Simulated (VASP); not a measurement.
# SrC2 (I4/mmm) in VASP: single point with PBEsol

Aim: the single point of SrC2 with PBEsol.

Program: VASP 6.6.1. These are calculated values, not measurements. Logs are shortened: lines on timing, memory, paths and dates and some standing lists are left out, and cuts for length are marked.

## Step 1: The cell of the first run

The structure is tetragonal, space group I4/mmm (No. 139). The conventional cell has a = 4.114 Å, b = 4.114 Å, c = 6.766 Å, α = 90.00°, β = 90.00°, γ = 90.00°. Within 3.7 Å of Sr (site symmetry 4/mmm) lie 10 C at 2.79 to 2.97 Å. C (site symmetry 4mm) has 1 C at 1.19 Å within 1.6 Å.

## Step 2: Single point, PBEsol

INCAR

```
PREC = Accurate
ENCUT = 600
EDIFF = 1E-6
ISMEAR = 0
SIGMA = 0.01
LREAL = False
LASPH = True
NELM = 120
ALGO = Normal
ISIF = 2
LWAVE = False
LCHARG = True
GGA = PS
LELF = True
LVHAR = True
NBANDS = 16
GGA_COMPAT = False
```

KPOINTS

```
regular mesh
0
Gamma
  4 4 4
```

POSCAR

```
SrC2
1.0
   -2.0571500000      2.0571500000      3.3830000000
    2.0571500000     -2.0571500000      3.3830000000
    2.0571500000      2.0571500000     -3.3830000000
Sr C
1 2
Direct
    0.0000000000      0.0000000000      0.0000000000
    0.4120000000      0.4120000000      0.0000000000
    0.5880000000      0.5880000000      0.0000000000
```

Potentials or basis: VASP PAW PBE potentials, release 64 (Sr_sv, C).

On the command line:

```bash
$ cat potpaw_PBE.64/Sr_sv/POTCAR potpaw_PBE.64/C/POTCAR > POTCAR
$ mpirun -np 1 vasp_std > vasp.out
```

OUTCAR:

```text
PREC = Accurate
   ENCUT = 600
   EDIFF = 1E-6
   ISMEAR = 0
   LREAL = False
   LASPH = True
   NELM = 120
   ISIF = 2
   GGA = PS

 ion  position               nearest neighbor table
   1  0.000  0.000  0.000-   2 2.79   3 2.79   3 2.97   2 2.97   3 2.97   3 2.97   3 2.97   2 2.97
                             2 2.97   2 2.97
   2  0.412  0.412  0.000-   3 1.19   1 2.79   1 2.97   1 2.97   1 2.97   1 2.97
   3  0.588  0.588  0.000-   2 1.19   1 2.79   1 2.97   1 2.97   1 2.97   1 2.97

  LATTYP: Found a body centered tetragonal cell.
 ALAT       =     4.1143000000
 C/A-ratio  =     1.6445081788

  Lattice vectors:

 A1 = (  -2.0571500000,   2.0571500000,   3.3830000000)
 A2 = (   2.0571500000,  -2.0571500000,   3.3830000000)
 A3 = (   2.0571500000,   2.0571500000,  -3.3830000000)

Analysis of symmetry for initial positions (statically):
=====================================================================
 Subroutine PRICEL returns:
 Original cell was already a primitive cell.

 Routine SETGRP: Setting up the symmetry group for a
 body centered tetragonal supercell.

 Subroutine GETGRP returns: Found 16 space group operations
 (whereof 16 operations were pure point group operations)
 out of a pool of 16 trial point group operations.

The static configuration has the point symmetry D_4h.

Analysis of symmetry for dynamics (positions and initial velocities):
=====================================================================
 Subroutine PRICEL returns:
 Original cell was already a primitive cell.

 Routine SETGRP: Setting up the symmetry group for a
 body centered tetragonal supercell.

 Subroutine GETGRP returns: Found 16 space group operations
 (whereof 16 operations were pure point group operations)
 out of a pool of 16 trial point group operations.

The dynamic configuration has the point symmetry D_4h.

 Subroutine INISYM returns: Found 16 space group operations
 (whereof 16 operations are pure point group operations),
 and found     1 'primitive' translations

----------------------------------------------------------------------------------------

                                     Primitive cell

  volume of cell :      57.2656

  direct lattice vectors                    reciprocal lattice vectors
[... 73 lines left out ...]
   LSORBIT =      F    spin-orbit coupling
   LASPH  =      T    aspherical Exc in radial PAW
   ENCUT  =  600.0 eV  44.10 Ry    6.64 a.u.   8.91  8.91  8.91*2*pi/ulx,y,z
   NELM   =    120;   NELMIN=  2; NELMDL= -5     # of ELM steps
   EDIFF  = 0.1E-05   stopping-criterion for ELM
   LREAL  =      F    real-space projection
   EDIFFG = 0.1E-04   stopping-criterion for IOM
   NSW    =      0    number of steps for IOM
   IBRION =     -1    ionic relax: 0-MD 1-quasi-New 2-CG
   NFREE  =      0    steps in history (QN), initial steepest desc. (CG)
   ISIF   =      2    stress and relaxation
   ISYM   =      2    0-nonsym 1-usesym 2-fastsym
   POTIM  = 0.5000    time-step for ionic-motion
   TEBEG  =    0.0;   TEEND  =   0.0 temperature during run
   PSTRESS=    0.0 pullay stress
   NELECT =      18.0000    total number of electrons
   NUPDOWN=      -1.0000    fix difference up-down
   EMIN   =  10.00;   EMAX   =-10.00  energy-range for DOS
   EFERMI =   0.00;   METHOD = LEGACY
   ISMEAR =     0;   SIGMA  =   0.01  broadening in eV -4-tet -1-fermi 0-gaus
   EFERMI_NEDOS =   21; number of points for ismear=-14 and -15
   IALGO  =     38    algorithm
   IMIX   =      4    mixing-type and parameters
     AMIX     =   0.40;   BMIX     =  1.00
     AMIX_MAG =   1.60;   BMIX_MAG =  1.00
  volume/ion in A,a.u.               =      19.09       128.82
  Fermi-wavevector in a.u.,A,eV,Ry     =   1.113100  2.103455 16.857518  1.238993
  Thomas-Fermi vector in A             =   2.249682
   LORBIT       =      0    0 simple, 1 ext, 2 COOP (PROOUT), +10 PAW based schemes
   GGA     = PS    functional components
   LHFCALC =     F    Hartree Fock is set to
   AEXX    =    0.0000 exact exchange contribution
   IVDW    =     0    specifies the selected vdW correction
   LEPSILON=     F    determine dielectric tensor
   LRPA    =     F    only Hartree local field effects (RPA)
 non-spin polarized calculation
 Gauss-broadening in eV      SIGMA  =   0.01
  energy-cutoff  :      600.00
  volume of cell :       57.27
 maximum number of plane-waves:      1942
   NGX = 17   NGY = 17   NGZ = 17

 number of electron      18.0000000 magnetization

 Free energy of the ion-electron system (eV)
  ---------------------------------------------------
  ext. energy  EPLUGINS =         0.00000000
  ---------------------------------------------------
  free energy    TOTEN  =       -20.59340827 eV

  energy without entropy =      -20.59340827  energy(sigma->0) =      -20.59340827

 E-fermi :   0.5898     XC(G=0):  -9.1025

 val. band max:        0.5051992596   @ k =   0.5000   0.5000   0.5000
 cond. band min:       2.3184199375   @ k =   0.5000   0.5000   0.0000
 fundamental gap:      1.8132206779
 Fermi energy:         0.5898056670

 k-point     1 :       0.0000    0.0000    0.0000
  band No.  band energies     occupation
      1     -32.6383      2.00000
      2     -14.6443      2.00000
      3     -14.6443      2.00000
      4     -14.5206      2.00000
      5     -12.1423      2.00000
      6      -1.6397      2.00000
[... 224 lines left out ...]
      3     -14.6946      2.00000
      4     -14.6946      2.00000
      5     -12.0208      2.00000
      6      -2.8115      2.00000
[... 8 lines left out ...]
     15       9.0123      0.00000
     16       9.0123      0.00000

------------------------ aborting loop because EDIFF is reached ----------------------------------------

  FORCE on cell =-STRESS in cart. coord.  units (eV):
  Direction    XX          YY          ZZ          XY          YZ          ZX
  --------------------------------------------------------------------------------------
  -------------------------------------------------------------------------------------
  Total       -0.7494014     -0.7494014      7.2203909      0.0000000      0.0000000      0.0000000
  in kB      -20.9667534    -20.9667534    202.0121002      0.0000000      0.0000000      0.0000000
  external PRESSURE =      53.3595311 kB  Pullay stress =       0.0000000 kB

 VOLUME and BASIS-vectors are now :
 -----------------------------------------------------------------------------
  energy-cutoff  :      600.00
  volume of cell :       57.27
      direct lattice vectors                 reciprocal lattice vectors
    -2.057150000  2.057150000  3.383000000     0.000000000  0.243054712  0.147797813
     2.057150000 -2.057150000  3.383000000     0.243054712  0.000000000  0.147797813
     2.057150000  2.057150000 -3.383000000     0.243054712  0.243054712  0.000000000

 POSITION                                       TOTAL-FORCE (eV/Angst)
 -----------------------------------------------------------------------------------
      0.00000      0.00000      0.00000        -0.000000     -0.000000     -0.000000
      0.00000      0.00000      2.78759        -0.000000     -0.000000     -6.819152
      0.00000      0.00000      3.97841         0.000000      0.000000      6.819152
 -----------------------------------------------------------------------------------
    total drift:                                0.000000      0.000000      0.000000

  FREE ENERGIE OF THE ION-ELECTRON SYSTEM (eV)
  ---------------------------------------------------
  free  energy   TOTEN  =       -20.5934082673 eV

  energy  without entropy=      -20.5934082673  energy(sigma->0) =      -20.59340827
```

stdout:

```text
POSCAR found type information on POSCAR SrC
 POSCAR found :  2 types and       3 ions
 scaLAPACK will be used
 -----------------------------------------------------------------------------
|                                                                             |
|                                                                             |
|     You enforced a specific xc type in the INCAR file but a different       |
|     I HOPE YOU KNOW WHAT YOU ARE DOING!                                     |
|                                                                             |
 -----------------------------------------------------------------------------

 LDA part: xc-table for (Slater+PW92), standard interpolation
 POSCAR, INCAR and KPOINTS ok, starting setup
 FFT: planning ... GRIDC
 FFT: planning ... GRID_SOFT
 FFT: planning ... GRID
 WAVECAR not read
 entering main loop
```

Wall time 28 s (1 thread of AMD EPYC 7R13, shared host); peak memory 0.2 GiB.

Results:

```
Free energy            : -20.5934 eV
Pressure               : 5.3 GPa
Largest force          : 6.819 eV/Å
Band gap on the k mesh : 1.81 eV (least direct gap 2.55 eV)
```

Forces on the atoms (eV/Å):
```
Sr   0.000  0.000  0.000
C    0.000  0.000 -6.819
C    0.000  0.000  6.819
```

Levels at points of the mesh, in eV from the valence-band top:
| k point | band 5 | band 6 | band 7 | band 8 | band 9 | band 10 | band 11 | band 12 | band 13 | band 14 |
| --- | --- | --- | --- | --- | --- | --- | --- | --- | --- | --- |
| (0.00, 0.00, 0.00) | -12.65 | -2.14 | -1.95 | -1.07 | -1.07 | 3.77 | 3.77 | 4.57 | 5.36 | 6.68 |
| (0.50, 0.00, 0.00) | -12.13 | -3.49 | -2.20 | -1.83 | -0.27 | 5.19 | 6.32 | 6.45 | 7.04 | 7.24 |
| (0.50, 0.50, 0.00) | -12.50 | -2.41 | -2.03 | -1.38 | -0.73 | 1.81 | 6.43 | 7.35 | 8.48 | 8.60 |
| (0.50, 0.50, 0.50) | -12.53 | -3.32 | -1.40 | -1.40 | 0.00 | 3.31 | 5.96 | 7.32 | 7.45 | 7.45 |

Caveat: the k points lie up to 0.45 Å⁻¹ apart; the PAW data sets were made with another functional, which shifts forces and pressure a little. As with any semilocal functional, this PBEsol gap is likely too small.
